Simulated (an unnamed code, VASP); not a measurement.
## TlBr in two plane-wave programs

Wanted: the spread between two codes on one cell, functional and k mesh. The cell is taken from a series of VASP runs on this material, whose earlier steps may have relaxed, scaled or displaced it; both programs get it as it stands.

Method: plane waves, with VASP 6.6.1 beside it; band structure at PBE, band structure at PBE, spin-orbit coupling and single point at PBE, spin-orbit coupling, in the unnamed code.

## 1. Set-up

Symmetry: Pm-3m, No. 221, cubic system. The conventional cell has a = 3.980 Å, b = 3.980 Å, c = 3.980 Å, α = 90.00°, β = 90.00°, γ = 90.00°. Tl has 8 Br at 3.45 Å nearest. Nearest to Br lie 8 Tl at 3.45 Å. Farther neighbours and most contacts between anions are not listed.

As a file:

```cif
data_structure
_symmetry_space_group_name_H-M 'P 1'
_symmetry_Int_Tables_number 1
_cell_length_a 3.9800
_cell_length_b 3.9800
_cell_length_c 3.9800
_cell_angle_alpha 90.000
_cell_angle_beta 90.000
_cell_angle_gamma 90.000
_cell_volume 63.04
loop_
_atom_site_label
_atom_site_type_symbol
_atom_site_fract_x
_atom_site_fract_y
_atom_site_fract_z
_atom_site_occupancy
Tl1 Tl 0.00000 0.00000 0.00000 1
Br2 Br 0.50000 0.50000 0.50000 1
```

## 2. The unnamed code: band structure, PBE

The unnamed code runs on its default PAW (the set named soft_2) files.

Levels along a path test the potential and the projectors away from the mesh points.

Input file input.yaml:

```yaml
crystal:
  lattice:
    - [3.98, 0.0, 0.0]
    - [0.0, 3.98, 0.0]
    - [0.0, 0.0, 3.98]
  atoms:
    - { symbol: Tl, position: [0.0, 0.0, 0.0] }
    - { symbol: Br, position: [0.5, 0.5, 0.5] }
hamiltonian:
  xc: pbe
  pseudopotentials: { kind: paw }
kpoints:
  mp_grid: { grid: [10, 10, 10] }
  band_path:
    path:
      - [0.0, 0.0, 0.0]
      - [0.0, 0.08696, 0.0]
      - [0.0, 0.19565, 0.0]
      - [0.0, 0.30435, 0.0]
      - [0.0, 0.41304, 0.0]
      - [0.0, 0.5, 0.0]
      - [0.1087, 0.5, 0.0]
      - [0.21739, 0.5, 0.0]
      - [0.32609, 0.5, 0.0]
      - [0.43478, 0.5, 0.0]
      - [0.47826, 0.47826, 0.0]
      - [0.36957, 0.36957, 0.0]
      - [0.26087, 0.26087, 0.0]
      - [0.15217, 0.15217, 0.0]
      - [0.04348, 0.04348, 0.0]
      - [0.02174, 0.02174, 0.02174]
      - [0.13043, 0.13043, 0.13043]
      - [0.23913, 0.23913, 0.23913]
      - [0.34783, 0.34783, 0.34783]
      - [0.45652, 0.45652, 0.45652]
      - [0.45652, 0.5, 0.45652]
      - [0.34783, 0.5, 0.34783]
      - [0.23913, 0.5, 0.23913]
      - [0.13043, 0.5, 0.13043]
      - [0.02174, 0.5, 0.02174]
      - [0.5, 0.5, 0.06522]
      - [0.5, 0.5, 0.17391]
      - [0.5, 0.5, 0.28261]
      - [0.5, 0.5, 0.3913]
      - [0.5, 0.5, 0.5]
    npoints: 1
scf:
  occupations: { method: gaussian, width: 0.02 }
  n_extra_bands: 7
output:
  forces: true
  stress: true
  eigenvalues: true
```

Run with:

```console
$ dft run input.yaml --threads 2 --pin off --max-ram 4608MiB --backend cpu --events-out ev --progress --plain --runs-dir out
```

Numbers of over 12 decimals in the logs are rounded to 6 here.

The program printed:

```text
scf.n_extra_bands = 7 over 10 filled bands (N_el = 20.0): the run solves 17 bands
Engine: dft, aarch64-unknown-linux-gnu
Pseudopotentials: kind: paw
Pseudopotential: Tl, paw, valence charge 13, recommended cutoff 420 eV (normal), Tl.paw
Pseudopotential: Br, paw, valence charge 7, recommended cutoff 420 eV (normal), Br.paw
Functional definition: PBE
  parameter kappa = 0.804
  parameter beta = 0.066725
  exchange = pbe_x(kappa = kappa, mu = beta*pi^2/3)
  correlation = pbe_c(beta = beta)
Crystal: 2 atoms, lattice volume = 63.045 Å³
Basis set: ecut = 420 eV, 1237 PW (Γ), exchange–correlation on 54×54×54 points (8 copies of the dense FFT grid, shifted against one another)
Bands: 17, of which v1, the nominal top of the filled ones, is band 10 counted from 1 (9 counted from 0)
Symmetry: 48 space group operations
Space group: Pm-3m (ITA 221), of the structure as read, at distance tolerance 4.0e-5 Å
k-points: 56 of 1000
Non-local potential: Tl, projectors of the file, l = 0: 2, l = 1: 2, l = 2: 2, l = 3: 1
Non-local potential: Br, projectors of the file, l = 0: 2, l = 1: 2, l = 2: 2
PAW form: soft (Blöchl's): semilocal exchange-correlation on the pseudo side does not see the compensation charge
PAW one-centre angular grid: Tl, 590 points (default); XC on 64 Gauss nodes
PAW one-centre angular grid: Br, 110 points (default); XC on 64 Gauss nodes
Initial density: superposition of atomic densities (neutral atoms: chi_scale 0, normalization atom), corrected by the library's trained network
Initial wavefunctions: pseudopotential atomic-orbital guess
Functional: x = pbe(κ = 0.804, μ = 0.219515), c = pbe(β = 0.066725)
SCF iter   1: F=—  HF=-14228.994315 eV  |F-HF|=—  |Δ(HF+E_count)|=         —  Δρ=7.03e-4  dr2=4.58e-4  ethr=1.77e-3  ⟨swp⟩=7.2  Hψ=5225  notcnv=0
preconditioner: auto → Resta (q_TF=auto, 2.253 Å⁻¹)  ε∞=2.8  [insulator: Δε(μ)=1.850 eV  Ē_g=15.536 eV  σ=0.020 eV  W_gap=1.00  n_scr=18 (ndim 8)  ℏωp=20.9 eV  f_vac=0.000  D(μ)=0.00/eV (n_scr^D=0)  ε∞_Penn≈2.8]
SCF iter   2: F=—  HF=-14228.994189 eV  |F-HF|=—  |Δ(HF+E_count)|=   1.26e-4  Δρ=7.54e-4  dr2=7.12e-4  ethr=2.29e-6  ⟨swp⟩=3.5  Hψ=2571  notcnv=0  defer=70
SCF iter   3: F=—  HF=-14228.994073 eV  |F-HF|=—  |Δ(HF+E_count)|=   1.16e-4  Δρ=5.06e-4  dr2=3.24e-4  ethr=2.29e-6  ⟨swp⟩=1.0  Hψ=831  notcnv=0  defer=70
SCF iter   4: F=—  HF=-14228.994017 eV  |F-HF|=—  |Δ(HF+E_count)|=   5.56e-5  Δρ=3.44e-4  dr2=1.50e-4  ethr=1.62e-6  ⟨swp⟩=1.0  Hψ=831  notcnv=0  defer=70
SCF iter   5: F=—  HF=-14228.993986 eV  |F-HF|=—  |Δ(HF+E_count)|=   3.14e-5  Δρ=2.14e-4  dr2=4.98e-5  ethr=7.50e-7  ⟨swp⟩=1.0  Hψ=831  notcnv=0  defer=70
SCF iter   6: F=—  HF=-14228.994021 eV  |F-HF|=—  |Δ(HF+E_count)|=   3.57e-5  Δρ=2.57e-4  dr2=6.65e-5  ethr=2.49e-7  ⟨swp⟩=2.0  Hψ=1391  notcnv=0  defer=70
SCF iter   7: F=—  HF=-14228.994009 eV  |F-HF|=—  |Δ(HF+E_count)|=   1.23e-5  Δρ=1.36e-4  dr2=2.17e-5  ethr=2.49e-7  ⟨swp⟩=1.5  Hψ=1091  notcnv=0  defer=70
SCF iter   8: F=—  HF=-14228.994004 eV  |F-HF|=—  |Δ(HF+E_count)|=   4.74e-6  Δρ=7.06e-5  dr2=5.83e-6  ethr=1.09e-7  ⟨swp⟩=1.0  Hψ=831  notcnv=0  defer=70
SCF iter   9: F=—  HF=-14228.994003 eV  |F-HF|=—  |Δ(HF+E_count)|=   1.32e-6  Δρ=3.15e-5  dr2=1.18e-6  ethr=2.91e-8  ⟨swp⟩=1.3  Hψ=985  notcnv=0  defer=70
SCF iter  10: F=-14228.994003 eV  HF=-14228.994003 eV  |F-HF|=5.58e-10  |Δ(HF+E_count)|=   3.15e-7  Δρ=8.42e-7  dr2=3.39e-10  ethr=5.00e-10  ⟨swp⟩=7.4  Hψ=4620  notcnv=0
SCF 1 converged in 10 iterations: F = -14228.994003 eV  dr2 = 3.39e-10
  greatest PAW one-centre occupation: 0.967 electrons in one spin orbital (limit 2), on the Tl atom at site 0 (counted from 0), in its partial waves of l = 2
NSCF: frozen V_eff on 30 k-points
SCF converged after 10 iterations
Free energy (F): -14228.994003 eV
Harris-Foulkes:  -14228.994003 eV  (|F-HF|=5.58e-10)
Internal energy: -14228.994003 eV  (E = F + TS)
E sigma→0 (E₀):  -14228.994003 eV
Fermi energy:    6.083223 eV
--- Per-component energies (eV) ---
  E_band       = -41.559205
  E_kinetic    = 464.728276
  E_local      = -1221.566195  (includes V_loc(G=0)·N_el)
  E_nonlocal   = 388.123900
  E_hartree    = 426.822278
  E_xc         = -495.611307
  E_vxc        = -245.783166  (∫ρ·V_xc dr)
  E_paw        = -12408.540359  (= ΣΔE_a)
  E_vpaw       = -280.706480  (= ΣTr[D̂ρ^β])
  E_aug_tail   = 0.000033  (compensation charges beyond the density's cutoff)
  E_ewald      = -1382.950630
  E_smearing   = -0.000000  (= −TS)
  E_closure    = -0.000000  (closes the sum)
  Σ components = -14228.994003   (vs F -14228.994003, Δ=0.00e0)
--- Forces (eV/Å), atoms counted from 1 ---
  atom   1  Tl     0.00000000     0.00000000    -0.00000000
  atom   2  Br     0.00000000    -0.00000000     0.00000000
  max |Σ_I F_I| component: 1.11e-29 eV/Å
--- Stress (GPa, compression-positive) ---
        1.227993       0.000000       0.000000
        0.000000       1.227993       0.000000
        0.000000       0.000000       1.227993
  P = ⅓ Tr σ = 1.2280 GPa (12.280 kbar)
--- Band table (eV; the first three rows and the last of 56) ---
  k-point 0: bands = [... 6 lower, 0.5103, 3.8465, 3.8465, 3.8465, 12.1625, 12.1625, 12.3811, 12.3811, ... 3 higher]
  k-point 1: bands = [... 6 lower, 0.4218, 3.8897, 3.8897, 3.9008, 11.2336, 12.2250, 12.2384, 12.2384, ... 3 higher]
  k-point 2: bands = [... 6 lower, 0.1930, 4.0067, 4.0067, 4.0834, 9.9058, 11.8672, 11.8672, 12.4074, ... 3 higher]
  k-point 55: bands = [... 6 lower, 2.4097, 3.2294, 3.2294, 3.2294, 7.2950, 7.2950, 7.2950, 17.9620, ... 3 higher]
```

Elapsed: 6.4 s, on 2 threads of Arm Neoverse N1, shared host; peak memory 0.34 GiB.

The column dr2 measures how far the density is from self-consistency, as an energy; F and HF (Harris–Foulkes) agree once it is small.

## 3. VASP: band structure, PBE

The same cell, functional, mesh and smearing now go to VASP, with its own data sets and cutoff.

Lines of VASP's logs that name or quote its potential files are left out.

Input file INCAR:

```
SYSTEM = TlBr
PREC = Accurate
ENCUT = 400
EDIFF = 1E-06
NELM = 100
ISMEAR = 0
SIGMA = 0.02
LREAL = .FALSE.
ALGO = Normal
GGA = PE
NBANDS = 22
LORBIT = 11
LWAVE = .FALSE.
LCHARG = .FALSE.
KPAR = 4
ISIF = 2
```

Input file POSCAR:

```
TlBr
1.0
    3.9800000000      0.0000000000      0.0000000000
    0.0000000000      3.9800000000      0.0000000000
    0.0000000000      0.0000000000      3.9800000000
Tl Br
1 1
Direct
    0.0000000000      0.0000000000      0.0000000000
    0.5000000000      0.5000000000      0.5000000000
```

Input file KPOINTS:

```
Automatic mesh
0
Gamma
10 10 10
0 0 0
```

Input file KPOINTS_OPT:

```
Line mode
24
Line-mode
Reciprocal
  0.00000000   0.00000000   0.00000000 GAMMA
  0.00000000   0.50000000   0.00000000 X

  0.00000000   0.50000000   0.00000000 X
  0.50000000   0.50000000   0.00000000 M

  0.50000000   0.50000000   0.00000000 M
  0.00000000   0.00000000   0.00000000 GAMMA

  0.00000000   0.00000000   0.00000000 GAMMA
  0.50000000   0.50000000   0.50000000 R

  0.50000000   0.50000000   0.50000000 R
  0.00000000   0.50000000   0.00000000 X

  0.50000000   0.50000000   0.00000000 M
  0.50000000   0.50000000   0.50000000 R
```

PAW data sets: Tl_d and Br (PBE family, release 64).

Run with:

```console
$ mpirun -np 4 vasp_std
```

The program printed:

```text
[banner, memory and clock lines left out]
running    4 mpi-ranks, on    1 nodes
 distrk:  each k-point on    1 cores,    4 groups
 distr:  one band on    1 cores,    1 groups

 POSCAR found type information on POSCAR TlBr
 POSCAR found :  2 types and       2 ions
 LDA part: xc-table for (Slater+PW92), standard interpolation
 POSCAR, INCAR and KPOINTS ok, starting setup
 FFT: planning ... GRIDC
 FFT: planning ... GRID_SOFT
 FFT: planning ... GRID
 WAVECAR not read
 entering main loop
       N       E                     dE             d eps       ncg     rms          rms(c)
DAV:   1     0.888085228175E+02    0.88809E+02   -0.80686E+03  2544   0.633E+02
DAV:   2    -0.231721927538E+01   -0.91126E+02   -0.87375E+02  2988   0.176E+02
DAV:   3    -0.577765775687E+01   -0.34604E+01   -0.34456E+01  3032   0.288E+01
DAV:   4    -0.579880090715E+01   -0.21143E-01   -0.21141E-01  2782   0.272E+00
DAV:   5    -0.579905869301E+01   -0.25779E-03   -0.25778E-03  3026   0.296E-01    0.279E+00
DAV:   6    -0.555696861280E+01    0.24209E+00   -0.28523E-01  2674   0.231E+00    0.163E+00
DAV:   7    -0.553228926524E+01    0.24679E-01   -0.10541E-01  2878   0.118E+00    0.859E-01
DAV:   8    -0.553299047564E+01   -0.70121E-03   -0.16353E-02  2776   0.630E-01    0.194E-01
DAV:   9    -0.553248277128E+01    0.50770E-03   -0.16467E-03  2748   0.178E-01    0.684E-02
DAV:  10    -0.553259875288E+01   -0.11598E-03   -0.25092E-04  2866   0.611E-02    0.199E-02
DAV:  11    -0.553260262858E+01   -0.38757E-05   -0.16478E-05  2946   0.220E-02    0.634E-03
DAV:  12    -0.553260294606E+01   -0.31748E-06   -0.18616E-06  2736   0.529E-03
   1 F= -.55326029E+01 E0= -.55326029E+01  d E =-.688555E-16
 Start KPOINTS_OPT (optional k-point list driver)
k-point batch [1-56\144]
       N       E                     dE             ncg
DAV:   1    -0.212361857851E+03   -0.21734E+05     2584
DAV:   2    -0.522482556724E+04   -0.50125E+04     2982
DAV:   3    -0.540272377293E+04   -0.17790E+03     3000
DAV:   4    -0.540377667784E+04   -0.10529E+01     2800
DAV:   5    -0.540378963922E+04   -0.12961E-01     3138
DAV:   6    -0.540378990166E+04   -0.26244E-03     2822
DAV:   7    -0.540378990824E+04   -0.65815E-05     3002
DAV:   8    -0.540378990849E+04   -0.25033E-06     1906
[...]
k-point batch [113-144\144]
       N       E                     dE             ncg
DAV:   1     0.149385426604E+05   -0.18781E+05     1464
DAV:   2     0.120414125065E+05   -0.28971E+04     1738
DAV:   3     0.119467723799E+05   -0.94640E+02     1786
DAV:   4     0.119462299835E+05   -0.54240E+00     1636
DAV:   5     0.119462226860E+05   -0.72975E-02     1654
DAV:   6     0.119462225265E+05   -0.15955E-03     1644
DAV:   7     0.119462225226E+05   -0.38742E-05     1516
DAV:   8     0.119462225224E+05   -0.17054E-06     1256
```

From OUTCAR (step 3):

```text
ion  position               nearest neighbor table
   1  0.000  0.000  0.000-   2 3.45   2 3.45   2 3.45   2 3.45   2 3.45   2 3.45   2 3.45   2 3.45

  LATTYP: Found a simple cubic cell.
 ALAT       =     3.9800000000

 Subroutine GETGRP returns: Found 48 space group operations
 (whereof 48 operations were pure point group operations)

The static configuration has the point symmetry O_h .

 Found     56 irreducible k-points:

   k-points           NKPTS =     56   k-points in BZ     NKDIM =     56   number of bands    NBANDS=     22

   dimension x,y,z NGX =    28 NGY =   28 NGZ =   28
   dimension x,y,z NGXF=    56 NGYF=   56 NGZF=   56

   ENCUT  =  400.0 eV  29.40 Ry    5.42 a.u.   6.49  6.49  6.49*2*pi/ulx,y,z

   NELECT =      20.0000    total number of electrons

 k-points in reciprocal lattice and weights: Automatic mesh
   0.00000000  0.00000000  0.00000000       0.001
   0.10000000  0.00000000  0.00000000       0.006
   0.20000000  0.00000000  0.00000000       0.006
   0.30000000  0.00000000  0.00000000       0.006
   0.40000000  0.00000000  0.00000000       0.006
   0.50000000  0.00000000  0.00000000       0.003
   0.10000000  0.10000000  0.00000000       0.012
   0.20000000  0.10000000  0.00000000       0.024
   0.30000000  0.10000000  0.00000000       0.024
[...]
0.50000000  0.50000000  0.40000000       0.006
   0.50000000  0.50000000  0.50000000       0.001

 average (electrostatic) potential at core
       1 -85.8351       2 -61.9369

 E-fermi :   2.4858

 k-point     1 :       0.0000    0.0000    0.0000
  band No.  band energies     occupation
    ...
      6      -7.5448      2.00000
      7      -2.2664      2.00000
      8       1.0796      2.00000
      9       1.0796      2.00000
     10       1.0796      2.00000
     11       9.3974      0.00000
     12       9.3974      0.00000
     13       9.6120      0.00000
     14       9.6120      0.00000
     15       9.6120      0.00000
    ...

 k-point     2 :       0.1000    0.0000    0.0000
  band No.  band energies     occupation
    ...
      6      -7.5443      2.00000
      7      -2.3545      2.00000
      8       1.1228      2.00000
      9       1.1228      2.00000
     10       1.1334      2.00000
     11       8.4655      0.00000
     12       9.4597      0.00000
     13       9.4693      0.00000
     14       9.4693      0.00000
     15      10.2651      0.00000
    ...

 k-point     3 :       0.2000    0.0000    0.0000
  band No.  band energies     occupation
    ...
      6      -7.5429      2.00000
      7      -2.5822      2.00000
      8       1.2398      2.00000
      9       1.2398      2.00000
     10       1.3147      2.00000
     11       7.1366      0.00000
     12       9.0981      0.00000
     13       9.0981      0.00000
     14       9.6415      0.00000
     15      11.2851      0.00000
    ...

  Total        0.4520993      0.4520993      0.4520993      0.0000000      0.0000000      0.0000000
  in kB       11.4893428     11.4893428     11.4893428      0.0000000      0.0000000      0.0000000
  external PRESSURE =      11.4893428 kB  Pullay stress =       0.0000000 kB

  energy-cutoff  :      400.00
  volume of cell :       63.04
      direct lattice vectors                 reciprocal lattice vectors
     3.980000000  0.000000000  0.000000000     0.251256281  0.000000000  0.000000000
     0.000000000  3.980000000  0.000000000     0.000000000  0.251256281  0.000000000
     0.000000000  0.000000000  3.980000000     0.000000000  0.000000000  0.251256281

 POSITION                                       TOTAL-FORCE (eV/Angst)
 -----------------------------------------------------------------------------------
      0.00000      0.00000      0.00000         0.000000      0.000000      0.000000
      1.99000      1.99000      1.99000         0.000000      0.000000      0.000000
 -----------------------------------------------------------------------------------
    total drift:                                0.000000      0.000000      0.000000

  FREE ENERGIE OF THE ION-ELECTRON SYSTEM (eV)
  ---------------------------------------------------
  free  energy   TOTEN  =        -5.5326029461 eV

  energy  without entropy=       -5.5326029461  energy(sigma->0) =       -5.53260295

 total charge
# of ion       s       p       d       tot
------------------------------------------
    1        1.310   0.131   9.666  11.107
    2        1.615   3.228   0.007   4.849
--------------------------------------------------
tot          2.925   3.359   9.673  15.957

[... 3 further parts left out ...]
```

The run ends at a pressure of 1.15 GPa.

## 4. Comparison

Known differences besides the potentials themselves: the cutoff is 420 eV in the unnamed code and 400 eV in VASP; VASP leaves aspherical gradient terms in its spheres out (LASPH is not set), the unnamed code keeps them. Total energies have different zeros and are not compared.

Compared:

```tsv
quantity	unnamed code	VASP	difference
pressure (GPa)	1.23	1.15	+0.08
gap over the path points (eV)	1.856	1.862	-0.006
```

Levels at points of the path, from each program's valence-band top (eV; 4 filled, then empty):

```tsv
k (reciprocal lattice)	unnamed code	VASP
0.000 0.000 0.000	-4.64 -1.31 -1.31 -1.31 7.01 7.01 7.23	-4.65 -1.30 -1.30 -1.30 7.01 7.01 7.23
0.000 0.087 0.000	-4.71 -1.28 -1.28 -1.27 6.24 7.05 7.12	-4.72 -1.27 -1.27 -1.26 6.24 7.06 7.12
0.000 0.196 0.000	-4.95 -1.16 -1.16 -1.08 4.81 6.73 6.73	-4.95 -1.15 -1.15 -1.08 4.81 6.74 6.74
0.000 0.304 0.000	-5.25 -0.99 -0.99 -0.72 3.39 6.24 6.24	-5.25 -0.98 -0.98 -0.72 3.39 6.25 6.25
0.000 0.413 0.000	-5.47 -0.85 -0.85 -0.23 2.25 5.87 5.87	-5.47 -0.84 -0.84 -0.23 2.25 5.87 5.87
0.000 0.500 0.000	-5.54 -0.81 -0.81 0.00 1.86 5.76 5.76	-5.54 -0.80 -0.80 0.00 1.86 5.77 5.77
0.109 0.500 0.000	-5.43 -1.19 -0.80 -0.23 2.28 5.55 5.89	-5.43 -1.19 -0.79 -0.23 2.28 5.55 5.89
0.217 0.500 0.000	-5.13 -1.90 -0.87 -0.78 3.12 5.19 6.24	-5.13 -1.89 -0.87 -0.77 3.13 5.20 6.25
0.326 0.500 0.000	-4.63 -2.52 -1.75 -0.75 4.01 4.97 6.77	-4.63 -2.51 -1.75 -0.74 4.01 4.97 6.77
0.435 0.500 0.000	-3.98 -2.87 -2.65 -0.73 4.71 4.88 7.27	-3.99 -2.87 -2.64 -0.72 4.72 4.88 7.27
```

Among the levels compared at these points, filled levels agree within 8 meV and empty ones within 8 meV. The unnamed code's pressure holds a Pulay correction of 0.02 GPa; VASP's holds none.

(Part 1 of 2 ends here.)

[Lines on the potential files, build, host, timing and source positions are cut from VASP's logs without a mark.]

[Logs are printed without paths, hosts, clocks, repeated set-up lines and the standing remarks that a program may print on its own settings, such as how far it seeks lower states.]

[Hosts, paths, dates, database ids (printed as entryN), source tags and the programs' standing remarks are cut or masked in the printed files.]
